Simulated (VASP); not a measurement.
The system is TiNbB2.

```
Ti Nb B
1.0
     3.10046    0.00000    0.00000
     0.00000    1.64839    4.33210
     0.00000   -1.64839    4.33210
Ti Nb B
1 1 2
Direct
  0.00000 0.14451 0.14451
  0.50000 0.85360 0.85360
  0.50000 0.55841 0.55841
  0.00000 0.44347 0.44347
```

The cell comes from a database or a generator and needn't be the stable form of this composition.

- Program: VASP 6.6.1
- Task: relaxation of cell and atoms
- Functional: LDA
- Potentials or basis: VASP PAW LDA potentials, release 64 (Ti_sv, Nb_sv, B)
- Cutoff: 600 eV
- k mesh: 6 × 6 × 6
- Occupations: gaussian, width 0.1 eV
- Spin: no spin polarisation

At the start: pressure -10.8 GPa; volume 11.07 Å³/atom.

Problem. Where does the relaxation end?

Solution. Over 5 steps the energy falls by 17.2 meV/atom and the volume is 10.59 Å³/atom (-4.4 %); space group Amm2 (No. 38, to 0.05 Å).

The path:
```tsv
step	energy change (eV)	largest force (eV/Å)	pressure (GPa)	volume (Å³)
1	0.0000	0.2027	-10.78	44.28
2	0.0921	0.5969	19.75	39.68
3	-0.0678	0.0857	-0.25	42.40
4	-0.0678	0.0896	0.01	42.36
5	-0.0686	0.0272	-0.01	42.34
```

Final structure:
```yaml
crystal:
  lattice:
    - [3.06640, 0.00000, 0.00000]
    - [0.00000, 1.61896, 4.26461]
    - [0.00000, -1.61896, 4.26461]
  atoms:
    - { symbol: Ti, position: [0.00000, 0.14424, 0.14424] }
    - { symbol: Nb, position: [0.50000, 0.85368, 0.85368] }
    - { symbol: B, position: [0.50000, 0.55868, 0.55868] }
    - { symbol: B, position: [0.00000, 0.44341, 0.44341] }
```

Caveat: the relaxation stopped at a loose force limit of 0.05 eV/Å, so its end isn't a converged minimum.

The LDA cell relaxation behind this (4 atoms in its input) took 4.8 min of wall time on one MPI rank of AMD EPYC 7R13 (Zen 3). The command was `mpirun -np 1 vasp_std > vasp.out`. The host was shared with other jobs.
